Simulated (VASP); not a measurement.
# GaIr (Pm-3m) in VASP: a series of runs, part 2 of 2

VASP 6.6.1. Earlier steps stand in the parts before.

## 3. Single point, r2SCAN

This run uses another cell than the first one, of 14.13 Å³/atom.

POSCAR

```
GaIr
1.0
    3.0459982200      0.0000000000      0.0000000000
    0.0000000000      3.0459982200      0.0000000000
    0.0000000000      0.0000000000      3.0459982200
Ga Ir
1 1
Direct
    0.0000000000      0.0000000000      0.0000000000
    0.5000000000      0.5000000000      0.5000000000
```

INCAR.step1

```
PREC = Accurate
ENCUT = 520
ISMEAR = -1
SIGMA = 0.1
LREAL = F
LASPH = T
NELM = 60
NBANDS = 18
GGA = PE
ALGO = Normal
EDIFF = 1E-4
LWAVE = T
LCHARG = F
```

INCAR.step2

```
PREC = Accurate
ENCUT = 520
EDIFF = 1E-6
ISMEAR = -1
SIGMA = 0.1
LREAL = F
LASPH = T
NELM = 60
ALGO = Normal
ISIF = 2
LWAVE = F
LCHARG = F
METAGGA = R2SCAN
LMIXTAU = T
NBANDS = 18
ISTART = 1
```

KPOINTS

```
Automatic mesh
0
Gamma
  11 11 11
```

Potentials or basis: VASP PAW PBE potentials, release 64 (Ga_d, Ir).

On the command line:

```bash
$ cat potpaw_PBE.64/Ga_d/POTCAR potpaw_PBE.64/Ir/POTCAR > POTCAR
$ cp INCAR.step1 INCAR
$ mpirun -np 1 vasp_std > vasp.out
$ cp INCAR.step2 INCAR
$ mpirun -np 1 vasp_std > vasp.out
```

Wall time 46 s (1 thread of AMD EPYC 7R13, shared host); peak memory 0.17 GiB.

The run converged. Its results:

```yaml
Free_energy: -64.7126 eV
Pressure: -3.6 GPa
Band_gap_on_the_k_mesh: zero (bands 11 and 12 overlap by 0.30 eV)
```

Levels at points of the mesh, in eV from the Fermi level:
```
           k point  band 9  band 10  band 11  band 12  band 13  band 14
(0.00, 0.00, 0.00)   -1.58    -1.58    -1.58     4.01     4.01     4.01
```

Caveat: the cell stands under tension; the PAW data sets were made with another functional, which shifts forces and pressure a little; spin-orbit coupling is left out, which moves the levels of the heavy elements.

## 4. Single point, r2SCAN

This run uses another cell than the first one, of 14.41 Å³/atom.

POSCAR

```
GaIr
1.0
    3.0657779800      0.0000000000      0.0000000000
    0.0000000000      3.0657779800      0.0000000000
    0.0000000000      0.0000000000      3.0657779800
Ga Ir
1 1
Direct
    0.0000000000      0.0000000000      0.0000000000
    0.5000000000      0.5000000000      0.5000000000
```

INCAR.step1

```
  ALGO = Normal
  EDIFF = 1E-4
  ENCUT = 520
  GGA = PE
  ISMEAR = -1
  LASPH = True
  LCHARG = False
  LREAL = False
  LWAVE = True
  NBANDS = 18
  NELM = 60
  PREC = Accurate
  SIGMA = 0.1
```

INCAR.step2

```
  ALGO = Normal
  EDIFF = 1E-7
  ENCUT = 520
  ISIF = 2
  ISMEAR = -1
  ISTART = 1
  LASPH = True
  LCHARG = True
  LELF = True
  LMIXTAU = True
  LREAL = False
  LVHAR = True
  LWAVE = False
  METAGGA = R2SCAN
  NBANDS = 18
  NELM = 60
  PREC = Accurate
  SIGMA = 0.1
```

KPOINTS

```
k-points
0
Gamma
  11 11 11
```

On the command line:

```bash
$ cat potpaw_PBE.64/Ga_d/POTCAR potpaw_PBE.64/Ir/POTCAR > POTCAR
$ cp INCAR.step1 INCAR
$ mpirun -np 1 vasp_std > vasp.out
$ cp INCAR.step2 INCAR
$ mpirun -np 1 vasp_std > vasp.out
```

Wall time 54 s (1 thread of AMD EPYC 7R13, shared host); peak memory 0.17 GiB.

It converged, with:

```
Free energy            : -64.6926 eV
Pressure               : -7.8 GPa
Band gap on the k mesh : zero (bands 11 and 12 overlap by 0.30 eV)
```

Levels at points of the mesh, in eV from the Fermi level:
```tsv
k point	band 7	band 8	band 9	band 10	band 11	band 12	band 13	band 14	band 15	band 16
(0.00, 0.00, 0.00)	-5.05	-5.05	-1.54	-1.54	-1.54	4.00	4.00	4.00	9.37	12.69
```

Caveat: the cell stands under tension; the PAW data sets were made with another functional, which shifts forces and pressure a little; spin-orbit coupling is left out, which moves the levels of the heavy elements.

## 5. Single point, r2SCAN

This run uses another cell than the first one, of 14.68 Å³/atom.

POSCAR

```
GaIr
1.0
    3.0853057600      0.0000000000      0.0000000000
    0.0000000000      3.0853057600      0.0000000000
    0.0000000000      0.0000000000      3.0853057600
Ga Ir
1 1
Direct
    0.0000000000      0.0000000000      0.0000000000
    0.5000000000      0.5000000000      0.5000000000
```

INCAR.step1

```
SYSTEM = GaIr
PREC = Accurate
ENCUT = 520
ISMEAR = -1
SIGMA = 0.1
LREAL = .FALSE.
LASPH = .TRUE.
NELM = 60
NBANDS = 18
GGA = PE
ALGO = Normal
EDIFF = 1E-4
LWAVE = .TRUE.
LCHARG = .FALSE.
```

INCAR.step2

```
SYSTEM = GaIr
PREC = Accurate
ENCUT = 520
EDIFF = 1E-6
ISMEAR = -1
SIGMA = 0.1
LREAL = .FALSE.
LASPH = .TRUE.
NELM = 60
ALGO = Normal
ISIF = 2
LWAVE = .FALSE.
LCHARG = .FALSE.
METAGGA = R2SCAN
LMIXTAU = .TRUE.
NBANDS = 18
ISTART = 1
```

KPOINTS

```
regular mesh
0
G
  11 11 11
  0 0 0
```

On the command line:

```bash
$ cat potpaw_PBE.64/Ga_d/POTCAR potpaw_PBE.64/Ir/POTCAR > POTCAR
$ cp INCAR.step1 INCAR
$ mpirun -np 1 vasp_std > vasp.out
$ cp INCAR.step2 INCAR
$ mpirun -np 1 vasp_std > vasp.out
```

Wall time 51 s (1 thread of AMD EPYC 7R13, shared host); peak memory 0.17 GiB.

The run converged. Its results:

* Free energy: -64.6591 eV
* Pressure: -11.5 GPa
* Band gap on the k mesh: zero (bands 11 and 12 overlap by 0.31 eV)

Levels at points of the mesh, in eV from the Fermi level:
```
           k point  band 8  band 9  band 10  band 11  band 12  band 13  band 14  band 15
(0.00, 0.00, 0.00)   -4.90   -1.49    -1.49    -1.49     3.99     3.99     3.99     9.12
```

Caveat: the cell stands under tension; the PAW data sets were made with another functional, which shifts forces and pressure a little; spin-orbit coupling is left out, which moves the levels of the heavy elements.

## 6. Relaxation of cell and atoms, r2SCAN

This run uses another cell than the first one, of 13.55 Å³/atom.

POSCAR

```
GaIr
1.0
    3.0040000000      0.0000000000      0.0000000000
    0.0000000000      3.0040000000      0.0000000000
    0.0000000000      0.0000000000      3.0040000000
Ga Ir
1 1
Direct
    0.0000000000      0.0000000000      0.0000000000
    0.5000000000      0.5000000000      0.5000000000
```

INCAR.step1

```
SYSTEM = GaIr
ALGO = Normal ; EDIFF = 1E-4
ENCUT = 600 ; GGA = PE
ISMEAR = -1 ; LASPH = .TRUE.
LCHARG = .FALSE. ; LREAL = .FALSE.
LWAVE = .TRUE. ; NELM = 60
PREC = Accurate ; SIGMA = 0.1
```

INCAR.step2

```
SYSTEM = GaIr
ALGO = Normal ; EDIFF = 1E-6
EDIFFG = -0.01 ; ENCUT = 600
IBRION = 2 ; ISIF = 3
ISMEAR = -1 ; ISTART = 1
LASPH = .TRUE. ; LCHARG = .FALSE.
LMIXTAU = .TRUE. ; LREAL = .FALSE.
LWAVE = .FALSE. ; METAGGA = R2SCAN
NELM = 60 ; NSW = 80
PREC = Accurate ; SIGMA = 0.1
```

KPOINTS

```
k-points
0
G
  10 10 10
  0 0 0
```

Potentials or basis: VASP PAW PBE potentials, release 64 (Ga_d, Ir).

On the command line:

```bash
$ cat potpaw_PBE.64/Ga_d/POTCAR potpaw_PBE.64/Ir/POTCAR > POTCAR
$ cp INCAR.step1 INCAR
$ mpirun -np 1 vasp_std > vasp.out
$ cp INCAR.step2 INCAR
$ mpirun -np 1 vasp_std > vasp.out
```

Run time: 2 min. Hardware: 1 thread of AMD EPYC 7R13, shared host; peak memory 0.18 GiB.

The run converged. Its results:

```
Free energy                           : -64.7210 eV
Relaxed volume                        : 13.90 Å³/atom
Relaxed cell                          : a = 3.030 Å, b = 3.030 Å, c = 3.030 Å, α = 90.00°, β = 90.00°, γ = 90.00°
Space group after relaxing (to 0.1 Å) : Pm-3m (No. 221)
Energy gained by relaxing             : 6.7 meV/atom
Ionic steps                           : 3
Pressure after relaxing               : 0.0 GPa
Band gap on the k mesh                : zero (bands 11 and 12 overlap by 0.75 eV)
```

The path:
| step | energy change (eV) | largest force (eV/Å) | pressure (GPa) | volume (Å³) |
| --- | --- | --- | --- | --- |
| 1 | 0.0000 | 0.0000 | 6.53 | 27.11 |
| 2 | 0.0444 | 0.0000 | -11.35 | 29.33 |
| 3 | -0.0135 | 0.0000 | 0.03 | 27.81 |

Final structure:
```
Ga Ir
1.0
     3.02953    0.00000    0.00000
     0.00000    3.02953    0.00000
     0.00000    0.00000    3.02953
Ga Ir
1 1
Direct
  0.00000 0.00000 0.00000
  0.50000 0.50000 0.50000
```

Levels at points of the mesh, in eV from the Fermi level:
```csv
k point,band 9,band 10,band 11,band 12,band 13,band 14
"(0.00, 0.00, 0.00)",-1.62,-1.62,-1.62,4.03,4.03,4.03
"(0.50, 0.00, 0.00)",-3.83,-3.83,-1.57,0.27,9.06,11.40
"(0.50, 0.50, 0.00)",-3.61,-2.83,-2.83,-0.18,2.94,3.63
"(0.50, 0.50, 0.50)",-1.47,-0.08,-0.08,3.50,3.50,3.50
```

Caveat: the PAW data sets were made with another functional, which shifts forces and pressure a little; spin-orbit coupling is left out, which moves the levels of the heavy elements. Zero-point motion and thermal expansion aren't in these numbers.

## 7. Relaxation of the atoms, r2SCAN

This run uses another cell than the first one, of 13.02 Å³/atom.

POSCAR

```
GaIr
1.0
    2.9641866000      0.0000000000      0.0000000000
    0.0000000000      2.9641866000      0.0000000000
    0.0000000000      0.0000000000      2.9641866000
Ga Ir
1 1
Direct
    0.0000000000      0.0000000000      0.0000000000
    0.5000000000      0.5000000000      0.5000000000
```

INCAR.step1

```
ALGO = Normal
EDIFF = 1E-4
ENCUT = 520
GGA = PE
ISMEAR = -1
LASPH = T
LCHARG = F
LREAL = F
LWAVE = T
NELM = 60
PREC = Accurate
SIGMA = 0.1
```

INCAR.step2

```
ALGO = Normal
EDIFF = 1E-6
EDIFFG = -0.01
ENCUT = 520
IBRION = 2
ISIF = 2
ISMEAR = -1
ISTART = 1
LASPH = T
LCHARG = F
LMIXTAU = T
LREAL = F
LWAVE = F
METAGGA = R2SCAN
NELM = 60
NSW = 50
PREC = Accurate
SIGMA = 0.1
```

KPOINTS

```
k-points
0
Gamma
  11 11 11
```

On the command line:

```bash
$ cat potpaw_PBE.64/Ga_d/POTCAR potpaw_PBE.64/Ir/POTCAR > POTCAR
$ cp INCAR.step1 INCAR
$ mpirun -np 1 vasp_std > vasp.out
$ cp INCAR.step2 INCAR
$ mpirun -np 1 vasp_std > vasp.out
```

It took 40 s on 1 thread of AMD EPYC 7R13, shared host; peak memory 0.16 GiB.

The run converged. Its results:

| Item | Value |
| --- | --- |
| Free energy | -64.6198 eV |
| Pressure after relaxing | 18.9 GPa |
| Band gap on the k mesh | zero (bands 11 and 12 overlap by 0.33 eV) |

Final structure:
```
Ga Ir
1.0
     2.96419    0.00000    0.00000
     0.00000    2.96419    0.00000
     0.00000    0.00000    2.96419
Ga Ir
1 1
Direct
  0.00000 0.00000 0.00000
  0.50000 0.50000 0.50000
```

Levels at points of the mesh, in eV from the Fermi level:
| k point | band 7 | band 8 | band 9 | band 10 | band 11 | band 12 | band 13 | band 14 | band 15 |
| --- | --- | --- | --- | --- | --- | --- | --- | --- | --- |
| (0.00, 0.00, 0.00) | -5.89 | -5.89 | -1.78 | -1.78 | -1.78 | 4.04 | 4.04 | 4.04 | 10.79 |

Caveat: the relaxation stopped at its first step, so nothing moved; the PAW data sets were made with another functional, which shifts forces and pressure a little; spin-orbit coupling is left out, which moves the levels of the heavy elements.

## 8. Summary

```csv
task,cell,k mesh,cutoff (eV),gap on the mesh (eV),pressure (GPa)
single point,"a = 3.026 Å, 2 atoms",11 × 11 × 11,520,none,1.0
single point,"a = 3.046 Å, 2 atoms",11 × 11 × 11,520,none,-3.6
single point,"a = 3.066 Å, 2 atoms",11 × 11 × 11,520,none,-7.8
single point,"a = 3.085 Å, 2 atoms",11 × 11 × 11,520,none,-11.5
relaxation of cell and atoms,"relaxed from a = 3.004 Å, 2 atoms",10 × 10 × 10,600,none,0.0
relaxation of the atoms,"atoms relaxed from a = 2.964 Å, 2 atoms",11 × 11 × 11,520,none,18.9
```

Alike in all rows: level r2SCAN; potentials or basis VASP PAW PBE potentials, release 64 (Ga_d, Ir); no spin polarisation; smearing fermi-dirac 0.1 eV.

Caveats: the PAW data sets were made with another functional, which shifts forces and pressure a little; spin-orbit coupling is left out, which moves the levels of the heavy elements; the cell stands under tension (at least some runs); the relaxation stopped at its first step, so nothing moved (at least some runs).

Total energies depend on the potentials used, so only differences within one code and one set of settings carry meaning.
